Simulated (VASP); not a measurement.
# K3RbI4O12 (a cell with a defect) in VASP: a series of runs

The runs below take K3RbI4O12 (a cell with a defect) through single point, with PBE.

Everything below comes from runs of VASP 6.6.1. Logs are shortened: lines on timing, memory, paths and dates and some standing lists are left out, and cuts for length are marked.

### Step 1. The crystal as given

The cell holds a defect, 20 atoms: a = 7.782 Å, b = 7.782 Å, c = 7.782 Å, α = 109.10°, β = 109.10°, γ = 109.10°.

### Step 2. Single point, PBE

The input, INCAR:

```
SYSTEM = K3RbI4O12
PREC     = Accurate       ! precision mode
ENCUT    = 520            ! plane-wave cutoff, eV
EDIFF    = 1E-7           ! SCF threshold, eV
ISMEAR   = -1             ! smearing method
SIGMA    = 0.01           ! smearing width, eV
LREAL    = Auto         
LASPH    = .True.         ! aspherical terms in the spheres
NELM     = 100            ! most SCF steps
ALGO     = Fast           ! electronic algorithm
ISIF     = 2              ! what is computed and relaxed
LWAVE    = .False.        ! write WAVECAR
LCHARG   = .False.        ! write CHGCAR
GGA      = PE             ! functional
NBANDS   = 84             ! bands
```

The input, KPOINTS:

```
regular mesh
0
Gamma
  3 3 3
  0 0 0
```

The input, POSCAR:

```
K3RbI4O12
1.0
   -6.3396000000     -3.6601697666      2.6414000000
    6.3396000000     -3.6601697666      2.6414000000
    0.0000000000      7.3203395332      2.6414000000
Rb K I O
1 3 4 12
Direct
    0.0172612213      0.0172612213      0.0172612213
    0.5039517104      0.5039517104      0.0036121055
    0.5039517104      0.0036121055      0.5039517104
    0.0036121055      0.5039517104      0.5039517104
    0.5064286552      0.5064286552      0.5064286552
    0.0055359742      0.0055359742      0.5060090962
    0.0055359742      0.5060090962      0.0055359742
    0.5060090962      0.0055359742      0.0055359742
    0.3236175183      0.5461113901      0.3236175183
    0.8244678929      0.0476930994      0.3245889085
    0.8199852354      0.5404968532      0.8199852354
    0.3245889085      0.0476930994      0.8244678929
    0.3236175183      0.3236175183      0.5461113901
    0.8199852354      0.8199852354      0.5404968532
    0.8244678929      0.3245889085      0.0476930994
    0.3245889085      0.8244678929      0.0476930994
    0.5461113901      0.3236175183      0.3236175183
    0.0476930994      0.8244678929      0.3245889085
    0.0476930994      0.3245889085      0.8244678929
    0.5404968532      0.8199852354      0.8199852354
```

Potentials or basis: VASP PAW PBE potentials, release 64 (Rb_sv, K_sv, I, O).

The run is started by

```console
$ cat potpaw_PBE.64/Rb_sv/POTCAR potpaw_PBE.64/K_sv/POTCAR potpaw_PBE.64/I/POTCAR potpaw_PBE.64/O/POTCAR > POTCAR
$ mpirun -np 1 vasp_std > vasp.out
```

OUTCAR:

```text
SYSTEM = K3RbI4O12
   PREC = Accurate
   ENCUT = 520
   EDIFF = 1E-7
   ISMEAR = -1
   LREAL = Auto
   LASPH = .True.
   NELM = 100
   ISIF = 2
   GGA = PE

 ion  position               nearest neighbor table
   1  0.017  0.017  0.017-  11 3.08  20 3.08  14 3.08  16 3.20  15 3.20  19 3.20  12 3.20  10 3.20
                            18 3.20   9 3.43  17 3.43  13 3.43   8 3.86   7 3.86   6 3.86   5 3.88
   2  0.504  0.504  0.004-   1 4.45   1 4.57
   3  0.504  0.004  0.504-   1 4.45   1 4.57
   4  0.004  0.504  0.504-   1 4.45   1 4.57
   5  0.506  0.506  0.506-   9 1.84  17 1.84  13 1.84  11 2.69  20 2.69  14 2.69   1 3.88   1 4.05

   6  0.006  0.006  0.506-  14 1.84  10 1.84  18 1.84  12 2.71  19 2.71  13 2.71   1 3.86   1 3.92
[... 5 lines left out ...]
   9  0.324  0.546  0.324-   5 1.84   7 2.71   1 3.43
  10  0.824  0.048  0.325-   6 1.84   8 2.71   1 3.20
  11  0.820  0.540  0.820-   7 1.84   5 2.69   1 3.08
  12  0.325  0.048  0.824-   8 1.84   6 2.71   1 3.20
  13  0.324  0.324  0.546-   5 1.84   6 2.71   1 3.43
  14  0.820  0.820  0.540-   6 1.84   5 2.69   1 3.08
  15  0.824  0.325  0.048-   7 1.84   8 2.71   1 3.20
  16  0.325  0.824  0.048-   8 1.84   7 2.71   1 3.20
  17  0.546  0.324  0.324-   5 1.84   8 2.71   1 3.43
  18  0.048  0.824  0.325-   6 1.84   7 2.71   1 3.20
  19  0.048  0.325  0.824-   7 1.84   6 2.71   1 3.20
  20  0.540  0.820  0.820-   8 1.84   5 2.69   1 3.08

  LATTYP: Found a trigonal (rhomboedric) cell.
 ALAT       =     7.7823110218
 COS(alpha) =    -0.3272005169

  Lattice vectors:

 A1 = (  -6.3396000000,  -3.6601697666,   2.6414000000)
 A2 = (   6.3396000000,  -3.6601697666,   2.6414000000)
 A3 = (   0.0000000000,   7.3203395332,   2.6414000000)

Analysis of symmetry for initial positions (statically):
=====================================================================
 Subroutine PRICEL returns:
 Original cell was already a primitive cell.

 Routine SETGRP: Setting up the symmetry group for a
 trigonal (rhombohedral) supercell.

 Subroutine GETGRP returns: Found  6 space group operations
 (whereof  6 operations were pure point group operations)
 out of a pool of 12 trial point group operations.

The static configuration has the point symmetry C_3v.

Analysis of symmetry for dynamics (positions and initial velocities):
=====================================================================
 Subroutine PRICEL returns:
 Original cell was already a primitive cell.
[... 130 lines left out ...]
   NFREE  =      0    steps in history (QN), initial steepest desc. (CG)
   ISIF   =      2    stress and relaxation
   ISYM   =      2    0-nonsym 1-usesym 2-fastsym
   POTIM  = 0.5000    time-step for ionic-motion
   TEBEG  =    0.0;   TEEND  =   0.0 temperature during run
   PSTRESS=    0.0 pullay stress
   NELECT =     136.0000    total number of electrons
   NUPDOWN=      -1.0000    fix difference up-down
   EMIN   =  10.00;   EMAX   =-10.00  energy-range for DOS
   EFERMI =   0.00;   METHOD = LEGACY
   ISMEAR =    -1;   SIGMA  =   0.01  broadening in eV -4-tet -1-fermi 0-gaus
   EFERMI_NEDOS =   21; number of points for ismear=-14 and -15
   IALGO  =     68    algorithm
   IMIX   =      4    mixing-type and parameters
     AMIX     =   0.40;   BMIX     =  1.00
     AMIX_MAG =   1.60;   BMIX_MAG =  1.00
  volume/ion in A,a.u.               =      18.39       124.08
  Fermi-wavevector in a.u.,A,eV,Ry     =   1.175091  2.220601 18.787465  1.380840
  Thomas-Fermi vector in A             =   2.311478
   LORBIT       =      0    0 simple, 1 ext, 2 COOP (PROOUT), +10 PAW based schemes
   GGA     = PE    functional components
   LHFCALC =     F    Hartree Fock is set to
   AEXX    =    0.0000 exact exchange contribution
   IVDW    =     0    specifies the selected vdW correction
   LEPSILON=     F    determine dielectric tensor
   LRPA    =     F    only Hartree local field effects (RPA)
 non-spin polarized calculation
 RMM-DIIS sequential band-by-band and
  energy-cutoff  :      520.00
  volume of cell :      367.75
 maximum number of plane-waves:      9945
 NGX is ok and might be reduce to    60
   NGX = 29   NGY = 29   NGZ = 29

 number of electron     135.9999995 magnetization

 Free energy of the ion-electron system (eV)
  ---------------------------------------------------
  ext. energy  EPLUGINS =         0.00000000
  ---------------------------------------------------
  free energy    TOTEN  =       -88.64285833 eV

  energy without entropy =      -88.64285833  energy(sigma->0) =      -88.64285833

 E-fermi :   1.7000     XC(G=0):  -8.9211

 val. band max:        1.4622608002   @ k =  -0.3333   0.3333   0.3333
 cond. band min:       4.3412098616   @ k =  -0.3333   0.3333   0.3333
 fundamental gap:      2.8789490614
 Fermi energy:         1.6999755370

 k-point     1 :       0.0000    0.0000    0.0000
  band No.  band energies     occupation
      1     -26.5778      2.00000
      2     -26.5731      2.00000
      3     -26.5731      2.00000
      4     -22.9347      2.00000
      5     -18.3772      2.00000
      6     -18.0360      2.00000
[... 487 lines left out ...]
     79       7.8238      0.00000
     80       7.9463      0.00000
 [bands above 80 left out]

------------------------ aborting loop because EDIFF is reached ----------------------------------------

  FORCE on cell =-STRESS in cart. coord.  units (eV):
  Direction    XX          YY          ZZ          XY          YZ          ZX
  --------------------------------------------------------------------------------------
  -------------------------------------------------------------------------------------
  Total        0.8236267      0.8236267      2.3620344      0.0000000      0.0000000      0.0000000
  in kB        3.5883310      3.5883310     10.2907800      0.0000000      0.0000000      0.0000000
  external PRESSURE =       5.8224807 kB  Pullay stress =       0.0000000 kB

 VOLUME and BASIS-vectors are now :
 -----------------------------------------------------------------------------
  energy-cutoff  :      520.00
  volume of cell :      367.75
      direct lattice vectors                 reciprocal lattice vectors
    -6.339600000 -3.660169767  2.641400000    -0.078869329 -0.045535228  0.126195704
     6.339600000 -3.660169767  2.641400000     0.078869329 -0.045535228  0.126195704
     0.000000000  7.320339533  2.641400000     0.000000000  0.091070457  0.126195704

 POSITION                                       TOTAL-FORCE (eV/Angst)
 -----------------------------------------------------------------------------------
      0.00000      0.00000      0.13678         0.000000     -0.000000      0.001471
      0.00000     -3.66266      2.67182         0.000000     -0.000274     -0.001577
     -3.17195      1.83133      2.67182        -0.000237      0.000137     -0.001577
      3.17195      1.83133      2.67182         0.000237      0.000137     -0.001577
      0.00000      0.00000      4.01304         0.000000      0.000000      0.015268
      0.00000      3.66363      1.36582         0.000000      0.015606     -0.007881
[... 12 lines left out ...]
      1.75541      4.67277      3.16110         0.022345      0.014369     -0.002578
      1.77184      1.02297      5.75949         0.036641      0.021155      0.009908
 -----------------------------------------------------------------------------------
    total drift:                                0.000000      0.000000     -0.056173

  FREE ENERGIE OF THE ION-ELECTRON SYSTEM (eV)
  ---------------------------------------------------
  free  energy   TOTEN  =       -88.6428583269 eV

  energy  without entropy=      -88.6428583269  energy(sigma->0) =      -88.64285833
```

OSZICAR:

```text
N       E                     dE             d eps       ncg     rms          rms(c)
DAV:   1     0.105253178175E+04    0.10525E+04   -0.67705E+04  1008   0.149E+03
DAV:   2    -0.172433984367E+02   -0.10698E+04   -0.10482E+04  1256   0.359E+02
DAV:   3    -0.110972615225E+03   -0.93729E+02   -0.93041E+02  1304   0.107E+02
[... 22 lines left out ...]
RMM:  26    -0.886428579946E+02   -0.51981E-06   -0.29827E-06  1498   0.383E-03    0.108E-02
RMM:  27    -0.886428581037E+02   -0.10905E-06   -0.17596E-06  1137   0.289E-03    0.931E-03
RMM:  28    -0.886428581641E+02   -0.60476E-07   -0.10127E-06  1015   0.239E-03    0.890E-03
RMM:  29    -0.886428582706E+02   -0.10646E-06   -0.91828E-07   972   0.209E-03    0.892E-03
RMM:  30    -0.886428583269E+02   -0.56292E-07   -0.57531E-07   888   0.179E-03
   1 F= -.88642858E+02 E0= -.88642858E+02  d E =-.522335E-11
```

Run time: 13 min. Hardware: 1 thread of Intel Xeon Platinum 8488C (Sapphire Rapids), shared host; peak memory 0.56 GiB.

Results:

```
Free energy            : -88.6429 eV
Pressure               : 0.6 GPa
Largest force          : 0.043 eV/Å
Band gap on the k mesh : 2.88 eV, direct
```

Forces on the atoms (eV/Å):
```
Rb   0.000  0.000  0.001
K    0.000  0.000 -0.002
K    0.000  0.000 -0.002
K    0.000  0.000 -0.002
I    0.000  0.000  0.015
I    0.000  0.016 -0.008
I    0.014 -0.008 -0.008
I   -0.014 -0.008 -0.008
O   -0.029  0.017 -0.001
O   -0.024  0.012 -0.003
O   -0.037  0.021  0.010
O   -0.022  0.014 -0.003
O    0.000 -0.033 -0.001
O    0.000 -0.042  0.010
O   -0.001 -0.027 -0.003
O    0.001 -0.027 -0.003
O    0.029  0.017 -0.001
O    0.024  0.012 -0.003
O    0.022  0.014 -0.003
O    0.037  0.021  0.010
```

Stress tensor (GPa, compression positive):
```
0.36 0.00 0.00
0.00 0.36 0.00
0.00 0.00 1.03
```

Levels at points of the mesh, in eV from the valence-band top:
```tsv
k point	band 65	band 66	band 67	band 68	band 69	band 70	band 71	band 72
(0.00, 0.00, 0.00)	-0.56	-0.36	-0.34	-0.34	3.36	3.36	3.38	3.95
```

Caveat: spin-orbit coupling is left out, which moves the levels of the heavy elements. A hybrid or GW would open this gap; PBE tends to underestimate it.

(Part 1 of 2 ends here.)
